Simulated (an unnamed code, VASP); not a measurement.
## Cross-check of ZnCdTeO between VASP and the unnamed code

Aim: how closely do two programs agree when they are given the same cell, functional and k mesh? The cell is invented: As first built, before any earlier steps moved the atoms (in the runner's words): it takes the ZnCdTeSe structure with some of its atoms replaced by other elements, volume scaled by an estimate. It may not be a known or stable phase. The cell is taken from a series of VASP runs on this material, whose earlier steps may have relaxed, scaled or displaced it; both programs get it as it stands.

Calculated with the unnamed code; plane waves, with VASP 6.6.1 beside it; band structure at r2SCAN and single point at r2SCAN.

## Step 1: Set-up

Symmetry: P3m1, No. 156, trigonal system. Conventional cell: a = 3.993 Å, b = 3.993 Å, c = 6.393 Å, α = 90.00°, β = 90.00°, γ = 120.00°. Nearest to Te lie 3 Zn at 2.58 Å and 1 Cd at 2.86 Å. Nearest to Cd lie 3 O at 2.35 Å and 1 Te at 2.86 Å. Nearest to Zn lie 1 O at 1.93 Å and 3 Te at 2.58 Å. Nearest to O lie 1 Zn at 1.93 Å and 3 Cd at 2.35 Å. As first built, before any earlier steps moved the atoms (in the runner's words): sites of the ZnCdTeSe structure (space group 8) filled with other elements, volume scaled by an estimate. Farther neighbours and most contacts between anions are not listed.

## Step 2: VASP: band structure, r2SCAN

With cell and atoms fixed, the geometry can't cause a difference; cores, projectors, grids and the points listed under the comparison can.

Lines of VASP's logs that name or quote its potential files are left out.

Input file INCAR:

```
SYSTEM = ZnCdTeO
PREC = Accurate
ENCUT = 520
EDIFF = 1E-06
NELM = 100
ISMEAR = -1
SIGMA = 0.05
LREAL = .FALSE.
ALGO = Normal
METAGGA = R2SCAN
LASPH = .TRUE.
NBANDS = 32
LORBIT = 11
LWAVE = .FALSE.
LCHARG = .FALSE.
KPAR = 2
```

Input file POSCAR:

```
ZnCdTeO
1.0
    3.9925116815      0.0000000000      0.0000000000
   -1.9962558457      3.4576165392      0.0000000000
    0.0000000000      0.0000000000      6.3930050623
Te Cd Zn O
1 1 1 1
Direct
    0.3333333330      0.6666666670      0.8846913495
    0.3333333330      0.6666666670      0.4366553207
    0.6666666670      0.3333333330      0.0642910272
    0.6666666670      0.3333333330      0.3663613026
```

Input file KPOINTS:

```
Automatic mesh
0
Gamma
7 7 4
0 0 0
```

Input file KPOINTS_OPT:

```
Line mode
16
Line-mode
Reciprocal
  0.00000000   0.00000000   0.00000000 GAMMA
  0.50000000   0.00000000   0.00000000 M

  0.50000000   0.00000000   0.00000000 M
  0.33333333   0.33333333   0.00000000 K

  0.33333333   0.33333333   0.00000000 K
  0.00000000   0.00000000   0.00000000 GAMMA

  0.00000000   0.00000000   0.00000000 GAMMA
  0.00000000   0.00000000   0.50000000 A

  0.00000000   0.00000000   0.50000000 A
  0.50000000   0.00000000   0.50000000 L

  0.50000000   0.00000000   0.50000000 L
  0.33333333   0.33333333   0.50000000 H

  0.33333333   0.33333333   0.50000000 H
  0.00000000   0.00000000   0.50000000 A

  0.50000000   0.00000000   0.50000000 L
  0.50000000   0.00000000   0.00000000 M

  0.33333333   0.33333333   0.00000000 K
  0.33333333   0.33333333   0.50000000 H
```

PAW data sets: Te, Cd, Zn and O (PBE family, release 64).

On the command line:

```bash
$ mpirun -np 2 vasp_std
```

Numbers of over 12 decimals in the logs are rounded to 6 here.

The program printed:

```text
[banner, memory and clock lines left out]
running    2 mpi-ranks, on    1 nodes
 distrk:  each k-point on    1 cores,    2 groups
 distr:  one band on    1 cores,    1 groups

 POSCAR found type information on POSCAR TeCdZnO
 POSCAR found :  4 types and       4 ions
|                                                                             |
|               ----> ADVICE to this user running VASP <----                  |
|                                                                             |
|     You enforced a specific xc type in the INCAR file but a different       |
|     [... a line on the potential file left out ...]
|     I HOPE YOU KNOW WHAT YOU ARE DOING!                                     |
|                                                                             |

 LDA part: xc-table for (None), standard interpolation
 POSCAR, INCAR and KPOINTS ok, starting setup
 FFT: planning ... GRIDC
 FFT: planning ... GRID_SOFT
 FFT: planning ... GRID
 WAVECAR not read
 entering main loop
       N       E                     dE             d eps       ncg     rms          rms(c)
DAV:   1     0.230347242137E+03    0.23035E+03   -0.16723E+04  1792   0.121E+03
DAV:   2    -0.475150538866E+02   -0.27786E+03   -0.25738E+03  1832   0.321E+02
DAV:   3    -0.734273196950E+02   -0.25912E+02   -0.25589E+02  2128   0.988E+01
DAV:   4    -0.738534408701E+02   -0.42612E+00   -0.42581E+00  2048   0.135E+01
DAV:   5    -0.738578396144E+02   -0.43987E-02   -0.43986E-02  2224   0.122E+00    0.110E+01
DAV:   6    -0.633687845218E+02    0.10489E+02   -0.65232E+00  2288   0.449E+01    0.947E+00
DAV:   7    -0.635253517114E+02   -0.15657E+00   -0.20894E+00  2000   0.104E+01    0.619E+00
DAV:   8    -0.635622856544E+02   -0.36934E-01   -0.49726E-01  2376   0.574E+00    0.174E+00
DAV:   9    -0.635309355434E+02    0.31350E-01   -0.10274E-01  2192   0.281E+00    0.918E-01
DAV:  10    -0.635305998326E+02    0.33571E-03   -0.21940E-02  1920   0.102E+00    0.551E-01
DAV:  11    -0.635316877339E+02   -0.10879E-02   -0.46188E-03  2096   0.504E-01    0.211E-01
DAV:  12    -0.635309008817E+02    0.78685E-03   -0.13834E-03  2128   0.266E-01    0.800E-02
DAV:  13    -0.635308694604E+02    0.31421E-04   -0.39819E-04  2008   0.112E-01    0.223E-02
DAV:  14    -0.635308811454E+02   -0.11685E-04   -0.13300E-05  2112   0.391E-02    0.121E-02
DAV:  15    -0.635308815042E+02   -0.35881E-06   -0.37180E-06  2032   0.133E-02
   1 F= -.63530882E+02 E0= -.63529435E+02  d E =-.289323E-02
 Start KPOINTS_OPT (optional k-point list driver)
k-point batch [1-28\144]
       N       E                     dE             ncg
DAV:   1     0.389334546646E+04   -0.18785E+05     1792
DAV:   2    -0.361696995760E+04   -0.75103E+04     1816
DAV:   3    -0.429064860665E+04   -0.67368E+03     2144
DAV:   4    -0.430206961458E+04   -0.11421E+02     2000
DAV:   5    -0.430218896760E+04   -0.11935E+00     2208
DAV:   6    -0.430219181763E+04   -0.28500E-02     2032
DAV:   7    -0.430219191567E+04   -0.98038E-04     2208
DAV:   8    -0.430219191933E+04   -0.36602E-05     1696
DAV:   9    -0.430219191952E+04   -0.19032E-06     1400
[...]
k-point batch [141-144\144]
       N       E                     dE             ncg
DAV:   1     0.289920263837E+05   -0.44237E+04      256
DAV:   2     0.279225557036E+05   -0.10695E+04      256
DAV:   3     0.278298210893E+05   -0.92735E+02      320
DAV:   4     0.278283667424E+05   -0.14543E+01      280
DAV:   5     0.278283510269E+05   -0.15715E-01      288
DAV:   6     0.278283506197E+05   -0.40723E-03      280
DAV:   7     0.278283506055E+05   -0.14169E-04      296
DAV:   8     0.278283506050E+05   -0.53371E-06      240
```

OUTCAR, selected parts (step 2):

```text
ion  position               nearest neighbor table
   1  0.333  0.667  0.885-   3 2.58   3 2.58   3 2.58   2 2.86   2 3.53
   2  0.333  0.667  0.437-   4 2.35   4 2.35   4 2.35   1 2.86   3 3.31   3 3.31   3 3.31   1 3.53

  LATTYP: Found a hexagonal cell.
 ALAT       =     3.9925116815
 C/A-ratio  =     1.6012489311

 Subroutine GETGRP returns: Found  6 space group operations
 (whereof  6 operations were pure point group operations)

The static configuration has the point symmetry C_3v.

 Found     28 irreducible k-points:

   k-points           NKPTS =     28   k-points in BZ     NKDIM =     28   number of bands    NBANDS=     32

   dimension x,y,z NGX =    30 NGY =   30 NGZ =   48
   dimension x,y,z NGXF=    60 NGYF=   60 NGZF=   96

   ENCUT  =  520.0 eV  38.22 Ry    6.18 a.u.   7.42  7.42 11.89*2*pi/ulx,y,z

   NELECT =      36.0000    total number of electrons

 k-points in reciprocal lattice and weights: Automatic mesh
   0.00000000  0.00000000  0.00000000       0.005
   0.14285714 -0.00000000  0.00000000       0.031
   0.28571429  0.00000000  0.00000000       0.031
   0.42857143  0.00000000  0.00000000       0.031
   0.14285714  0.14285714  0.00000000       0.031
   0.28571429  0.14285714  0.00000000       0.061
   0.42857143  0.14285714  0.00000000       0.031
   0.28571429  0.28571429  0.00000000       0.031
   0.00000000  0.00000000  0.25000000       0.010
[...]
0.42857143  0.14285714  0.50000000       0.031
   0.28571429  0.28571429  0.50000000       0.031

 average (electrostatic) potential at core
       1 -96.0248       2 -44.1577       3 -41.6850       4 -75.9867

 E-fermi :   2.8465

 k-point     1 :       0.0000    0.0000    0.0000
  band No.  band energies     occupation
    ...
     13      -2.8251      2.00000
     14       0.3401      2.00000
     15       0.3401      2.00000
     16       1.2198      2.00000
     17       1.8538      2.00000
     18       2.9368      0.28218
     19       2.9368      0.28208
     20       6.5917      0.00000
     21       8.8096      0.00000
     22       8.8097      0.00000
    ...

 k-point     2 :       0.1429   -0.0000    0.0000
  band No.  band energies     occupation
    ...
     15       0.1799      2.00000
     16       1.1306      2.00000
     17       1.5103      2.00000
     18       2.6293      1.97438
     19       2.6765      1.93547
     20       7.2435      0.00000
     21       8.5999      0.00000
     22       9.3586      0.00000
     23      10.0923      0.00000
     24      10.7115      0.00000
    ...

 k-point     3 :       0.2857    0.0000    0.0000
  band No.  band energies     occupation
    ...
     14      -1.2018      2.00000
     15      -0.2106      2.00000
     16      -0.1799      2.00000
     17       0.8517      2.00000
     18       2.0777      2.00000
     19       3.8503      0.00000
     20       6.5119      0.00000
     21       7.9732      0.00000
     22       8.8821      0.00000
     23       9.9226      0.00000
    ...

  Total        0.0004768      0.0004768      0.0291784     -0.0000000      0.0000000      0.0000000
  in kB        0.0086565      0.0086565      0.5297168     -0.0000000      0.0000000      0.0000000
  external PRESSURE =       0.1823433 kB  Pullay stress =       0.0000000 kB

  energy-cutoff  :      520.00
  volume of cell :       88.25
      direct lattice vectors                 reciprocal lattice vectors
     3.992511681  0.000000000  0.000000000     0.250468898  0.144608286  0.000000000
    -1.996255846  3.457616539  0.000000000     0.000000000  0.289216571  0.000000000
     0.000000000  0.000000000  6.393005062     0.000000000  0.000000000  0.156420962

 POSITION                                       TOTAL-FORCE (eV/Angst)
 -----------------------------------------------------------------------------------
     -0.00000      2.30508      5.65584         0.000000     -0.000000      0.006722
     -0.00000      2.30508      2.79154        -0.000000     -0.000000      0.005618
      1.99626      1.15254      0.41101        -0.000000      0.000000     -0.007627
      1.99626      1.15254      2.34215         0.000000     -0.000000     -0.004713
 -----------------------------------------------------------------------------------
    total drift:                               -0.000024      0.000014      0.045420

  FREE ENERGIE OF THE ION-ELECTRON SYSTEM (eV)
  ---------------------------------------------------
  free  energy   TOTEN  =       -63.5308815042 eV

  energy  without entropy=      -63.5279882729  energy(sigma->0) =      -63.52943489

 total charge
# of ion       s       p       d       tot
------------------------------------------
    1        1.357   2.147   0.033   3.537
    2        0.350   0.209   9.609  10.168
    3        0.539   0.514   9.817  10.870
    4        1.569   3.365   0.000   4.934
--------------------------------------------------
tot          3.816   6.235  19.459  29.509

[... 3 further parts left out ...]
```

The run ends at a pressure of 0.02 GPa, with forces up to 0.0076 eV/Å.

## Step 3: unnamed code: band structure, r2SCAN

The unnamed code runs on its default PAW (the set named soft_2) files.

The same cell, functional, mesh and smearing now go to the unnamed code, which takes its cutoff from its data sets.

Input file input.yaml:

```yaml
crystal:
  lattice:
    - [3.9925116815, 0.0, 0.0]
    - [-1.9962558457, 3.4576165392, 0.0]
    - [0.0, 0.0, 6.3930050623]
  atoms:
    - { symbol: Te, position: [0.333333333, 0.666666667, 0.8846913495] }
    - { symbol: Cd, position: [0.333333333, 0.666666667, 0.4366553207] }
    - { symbol: Zn, position: [0.666666667, 0.333333333, 0.0642910272] }
    - { symbol: O, position: [0.666666667, 0.333333333, 0.3663613026] }
hamiltonian:
  xc: r2scan
  pseudopotentials: { kind: paw }
kpoints:
  mp_grid: { grid: [7, 7, 4] }
  band_path:
    path:
      - [0.0, 0.0, 0.0]
      - [0.13333, 0.0, 0.0]
      - [0.3, 0.0, 0.0]
      - [0.46667, 0.0, 0.0]
      - [0.46667, 0.06667, 0.0]
      - [0.41111, 0.17778, 0.0]
      - [0.35556, 0.28889, 0.0]
      - [0.28889, 0.28889, 0.0]
      - [0.17778, 0.17778, 0.0]
      - [0.06667, 0.06667, 0.0]
      - [0.0, 0.0, 0.03333]
      - [0.0, 0.0, 0.2]
      - [0.0, 0.0, 0.36667]
      - [0.0, 0.0, 0.5]
      - [0.16667, 0.0, 0.5]
      - [0.3, 0.0, 0.5]
      - [0.46667, 0.0, 0.5]
      - [0.46667, 0.06667, 0.5]
      - [0.41111, 0.17778, 0.5]
      - [0.35556, 0.28889, 0.5]
      - [0.28889, 0.28889, 0.5]
      - [0.17778, 0.17778, 0.5]
      - [0.06667, 0.06667, 0.5]
      - [0.5, 0.0, 0.46667]
      - [0.5, 0.0, 0.3]
      - [0.5, 0.0, 0.13333]
      - [0.33333, 0.33333, 0.0]
      - [0.33333, 0.33333, 0.16667]
      - [0.33333, 0.33333, 0.33333]
      - [0.33333, 0.33333, 0.5]
    npoints: 1
scf:
  occupations: { method: fermi_dirac, width: 0.05 }
  n_extra_bands: 8
output:
  forces: true
  stress: true
  eigenvalues: true
```

On the command line:

```bash
$ dft run input.yaml --threads 2 --pin off --max-ram 4608MiB --backend cpu --events-out ev --progress --plain --runs-dir out
```

The program printed:

```text
scf.n_extra_bands = 8 over 27 filled bands (N_el = 54.0): the run solves 35 bands
Engine: dft, aarch64-unknown-linux-gnu
Pseudopotentials: kind: paw
Pseudopotential: Te, paw, valence charge 16, recommended cutoff 500 eV (meta_gga), Te.paw
Pseudopotential: Cd, paw, valence charge 20, recommended cutoff 500 eV (meta_gga), Cd.paw
Pseudopotential: Zn, paw, valence charge 12, recommended cutoff 500 eV (meta_gga), Zn.paw
Pseudopotential: O, paw, valence charge 6, recommended cutoff 500 eV (meta_gga), O.paw
Functional definition: r2SCAN
  parameter k0 = 0.174
  parameter k1 = 0.065
  parameter a1 = 4.9479
  exchange = r2scan_x(k0 = k0, k1 = k1, a1 = a1)
  correlation = r2scan_c
Crystal: 4 atoms, lattice volume = 88.253 Å³
Basis set: ecut = 500 eV, 2297 PW (Γ), exchange–correlation on 120×120×192 points (64 copies of the dense FFT grid, shifted against one another)
Bands: 35, of which v1, the nominal top of the filled ones, is band 27 counted from 1 (26 counted from 0)
Symmetry: 6 space group operations
Space group: P3m1 (ITA 156), of the structure as read, at distance tolerance 4.5e-5 Å
k-points: 28 of 196 (time reversal used)
Non-local potential: Te, projectors of the file, l = 0: 2, l = 1: 2, l = 2: 2, l = 3: 2
Non-local potential: Cd, projectors of the file, l = 0: 3, l = 1: 2, l = 2: 2, l = 3: 1
Non-local potential: Zn, projectors of the file, l = 0: 2, l = 1: 2, l = 2: 3, l = 3: 1
Non-local potential: O, projectors of the file, l = 0: 2, l = 1: 2, l = 2: 1
PAW form: soft (Blöchl's): semilocal exchange-correlation on the pseudo side does not see the compensation charge
PAW frozen core: Te, regenerated for the run's functional (the file was generated under x = pbe(κ = 0.804, μ = 0.219515), c = pbe(β = 0.066725))
PAW frozen core: Cd, regenerated for the run's functional (the file was generated under x = pbe(κ = 0.804, μ = 0.219515), c = pbe(β = 0.066725))
PAW frozen core: Zn, regenerated for the run's functional (the file was generated under x = pbe(κ = 0.804, μ = 0.219515), c = pbe(β = 0.066725))
PAW frozen core: O, regenerated for the run's functional (the file was generated under x = pbe(κ = 0.804, μ = 0.219515), c = pbe(β = 0.066725))
PAW one-centre angular grid: Te, 590 points (default); XC on 160 Gauss nodes
PAW one-centre angular grid: Cd, 590 points (default); XC on 160 Gauss nodes
PAW one-centre angular grid: Zn, 590 points (default); XC on 261 of its mesh's 2673 points in the sphere
PAW one-centre angular grid: O, 302 points (default); XC on 160 Gauss nodes
Initial density: superposition of atomic densities (neutral atoms: chi_scale 0, normalization atom), corrected by the library's trained network
Initial wavefunctions: pseudopotential atomic-orbital guess
Functional: x = r2scan, c = r2scan; τ floored in thin density (d = 2e-4 eV/Å³)
SCF iter   1: F=—  HF=-19157.779758 eV  |F-HF|=—  |Δ(HF+E_count)|=         —  Δρ=1.24e-2  dr2=8.83e-2  dr2_τ=5.30e-2  ethr=1.77e-3  ⟨swp⟩=6.6  Hψ=4254  notcnv=0  defer=7
preconditioner: auto → Resta (q_TF=auto, 2.514 Å⁻¹)  ε∞=4.2  [insulator: Δε(μ)=0.236 eV  Ē_g=13.269 eV  σ=0.050 eV  W_gap=0.77  n_scr=22 (ndim 8)  ℏωp=23.7 eV  f_vac=0.120  D(μ)=0.31/eV (n_scr^D=0)  ε∞_Penn≈4.2]
SCF iter   2: F=—  HF=-19157.793431 eV  |F-HF|=—  |Δ(HF+E_count)|=   1.37e-2  Δρ=3.67e-3  dr2=6.81e-3  dr2_τ=1.80e-3  ethr=1.64e-4  ⟨swp⟩=2.0  Hψ=1862  notcnv=0  defer=71
SCF iter   3: F=—  HF=-19157.791819 eV  |F-HF|=—  |Δ(HF+E_count)|=   1.61e-3  Δρ=2.99e-3  dr2=4.87e-3  dr2_τ=2.77e-4  ethr=1.26e-5  ⟨swp⟩=2.0  Hψ=1366  notcnv=0  defer=71
SCF iter   4: F=—  HF=-19157.791753 eV  |F-HF|=—  |Δ(HF+E_count)|=   6.67e-5  Δρ=1.25e-3  dr2=1.56e-3  dr2_τ=8.48e-5  ethr=9.02e-6  ⟨swp⟩=2.0  Hψ=1121  notcnv=0  defer=71
SCF iter   5: F=—  HF=-19157.791578 eV  |F-HF|=—  |Δ(HF+E_count)|=   1.75e-4  Δρ=3.03e-4  dr2=9.24e-5  dr2_τ=9.35e-6  ethr=2.89e-6  ⟨swp⟩=2.0  Hψ=1355  notcnv=0  defer=71
SCF iter   6: F=—  HF=-19157.791620 eV  |F-HF|=—  |Δ(HF+E_count)|=   4.14e-5  Δρ=1.22e-4  dr2=1.98e-5  dr2_τ=9.76e-7  ethr=1.71e-7  ⟨swp⟩=2.9  Hψ=1755  notcnv=0  defer=71
SCF iter   7: F=—  HF=-19157.791620 eV  |F-HF|=—  |Δ(HF+E_count)|=   4.88e-7  Δρ=3.65e-5  dr2=1.24e-6  dr2_τ=2.68e-8  ethr=3.66e-8  ⟨swp⟩=2.1  Hψ=1202  notcnv=0  defer=71
SCF iter   8: F=—  HF=-19157.791620 eV  |F-HF|=—  |Δ(HF+E_count)|=   1.83e-7  Δρ=1.30e-5  dr2=2.01e-7  dr2_τ=8.47e-9  ethr=2.29e-9  ⟨swp⟩=2.0  Hψ=1438  notcnv=0  defer=71
SCF iter   9: F=-19157.791620 eV  HF=-19157.791620 eV  |F-HF|=5.10e-9  |Δ(HF+E_count)|=   6.95e-9  Δρ=3.82e-6  dr2=1.55e-8  dr2_τ=4.02e-10  ethr=1.85e-10  ⟨swp⟩=10.0  Hψ=4482  notcnv=0
SCF 1 converged in 9 iterations: F = -19157.791620 eV  dr2 = 1.55e-8
  greatest PAW one-centre occupation: 1.002 electrons in one spin orbital (limit 2), on the Cd atom at site 1 (counted from 0), in its partial waves of l = 1
NSCF: frozen V_eff on 30 k-points
SCF converged after 9 iterations
Free energy (F): -19157.791620 eV
Harris-Foulkes:  -19157.791620 eV  (|F-HF|=5.10e-9)
Internal energy: -19157.788708 eV  (E = F + TS)
E sigma→0 (E₀):  -19157.790164 eV
Entropy (-TS):   -0.002912 eV (-0.728 meV/atom)
Fermi energy:    8.417945 eV
--- Per-component energies (eV) ---
  E_band       = -777.566774
  E_kinetic    = 990.445542
  E_local      = -7194.184941  (includes V_loc(G=0)·N_el)
  E_nonlocal   = 391.270539
  E_hartree    = 3458.989127
  E_xc         = -480.008960
  E_vxc        = -515.601305  (∫ρ·V_xc dr)
  E_paw        = -10803.292936  (= ΣΔE_a)
  E_vpaw       = -1401.317374  (= ΣTr[D̂ρ^β])
  E_aug_tail   = 0.000843  (compensation charges beyond the density's cutoff)
  E_vtau       = 33.839923  (kinetic-family band-sum trace: ∫τ·v_τ [+ j·A + Jᵃ·Aᵃ] dr)
  E_ewald      = -5520.513447
  E_core_change = -0.494475  (= ΣΔE_core)
  E_smearing   = -0.002912  (= −TS)
  E_closure    = -0.000000  (closes the sum)
  Σ components = -19157.791620   (vs F -19157.791620, Δ=0.00e0)
--- Forces (eV/Å), atoms counted from 1 ---
  atom   1  Te     0.00000000    -0.00000000     0.01726786
  atom   2  Cd     0.00000000    -0.00000000    -0.01538564
  atom   3  Zn     0.00000000     0.00000000     0.05342994
  atom   4  O      0.00000000    -0.00000000    -0.05507862
  max |Σ_I F_I| component: 2.34e-4 eV/Å
--- Stress (GPa, compression-positive) ---
       -0.337928       0.000000      -0.000000
        0.000000      -0.337928       0.000000
       -0.000000       0.000000      -0.428428
  P = ⅓ Tr σ = -0.3681 GPa (-3.681 kbar)
--- Band table (eV; the first three rows and the last of 28) ---
  k-point 0: bands = [... 23 lower, 5.9033, 6.7843, 7.4321, 8.5070, 8.5070, 12.1671, 14.4131, 14.4131, ... 4 higher]
  k-point 1: bands = [... 23 lower, 5.9238, 5.9238, 8.4964, 8.4964, 8.7215, 12.2258, 14.0835, 14.4136, ... 4 higher]
  k-point 2: bands = [... 23 lower, 5.9447, 5.9447, 8.4855, 8.4855, 9.9124, 12.2645, 12.4845, 14.4233, ... 4 higher]
  k-point 27: bands = [... 23 lower, 4.4853, 5.3925, 5.6544, 6.8744, 11.3176, 12.4334, 12.7802, 13.2692, ... 4 higher]
```

It took 33 s on 2 threads of Arm Neoverse N1, shared host; peak memory 0.54 GiB; 61 s of CPU time.

## Step 4: Differences

Known differences besides the potentials themselves: VASP keeps PBE cores, the unnamed code makes them for the functional; the data sets hold 54 valence electrons in the unnamed code (default PAW (the set named soft_2) files) and 36 in VASP; the cutoff is 500 eV in the unnamed code and 520 eV in VASP. Total energies have different zeros and are not compared.

Both answers:

| quantity | unnamed code | VASP | difference |
| --- | --- | --- | --- |
| pressure (GPa) | -0.37 | 0.02 | -0.39 |
| pressure without the unnamed code's Pulay correction (GPa) | -0.42 | 0.02 | -0.44 |

At this near-relaxed geometry the largest component of a force difference is 61 meV/Å. Levels from 3 eV below to 2 eV above the Fermi level differ by 5 meV r.m.s. and 10 meV at most; each VASP level is matched to the nearest of the unnamed code, which flatters the figure a little. The unnamed code's pressure holds a Pulay correction of 0.05 GPa; VASP's holds none.

[end of part 1 of 2]

[Lines on the potential files, build, host, timing and source positions are cut from VASP's logs without a mark.]

[Logs are printed without paths, hosts, clocks, repeated set-up lines and the standing remarks that a program may print on its own settings, such as how far it seeks lower states.]

[Hosts, paths, dates, database ids (printed as entryN), source tags and the programs' standing remarks are cut or masked in the printed files.]
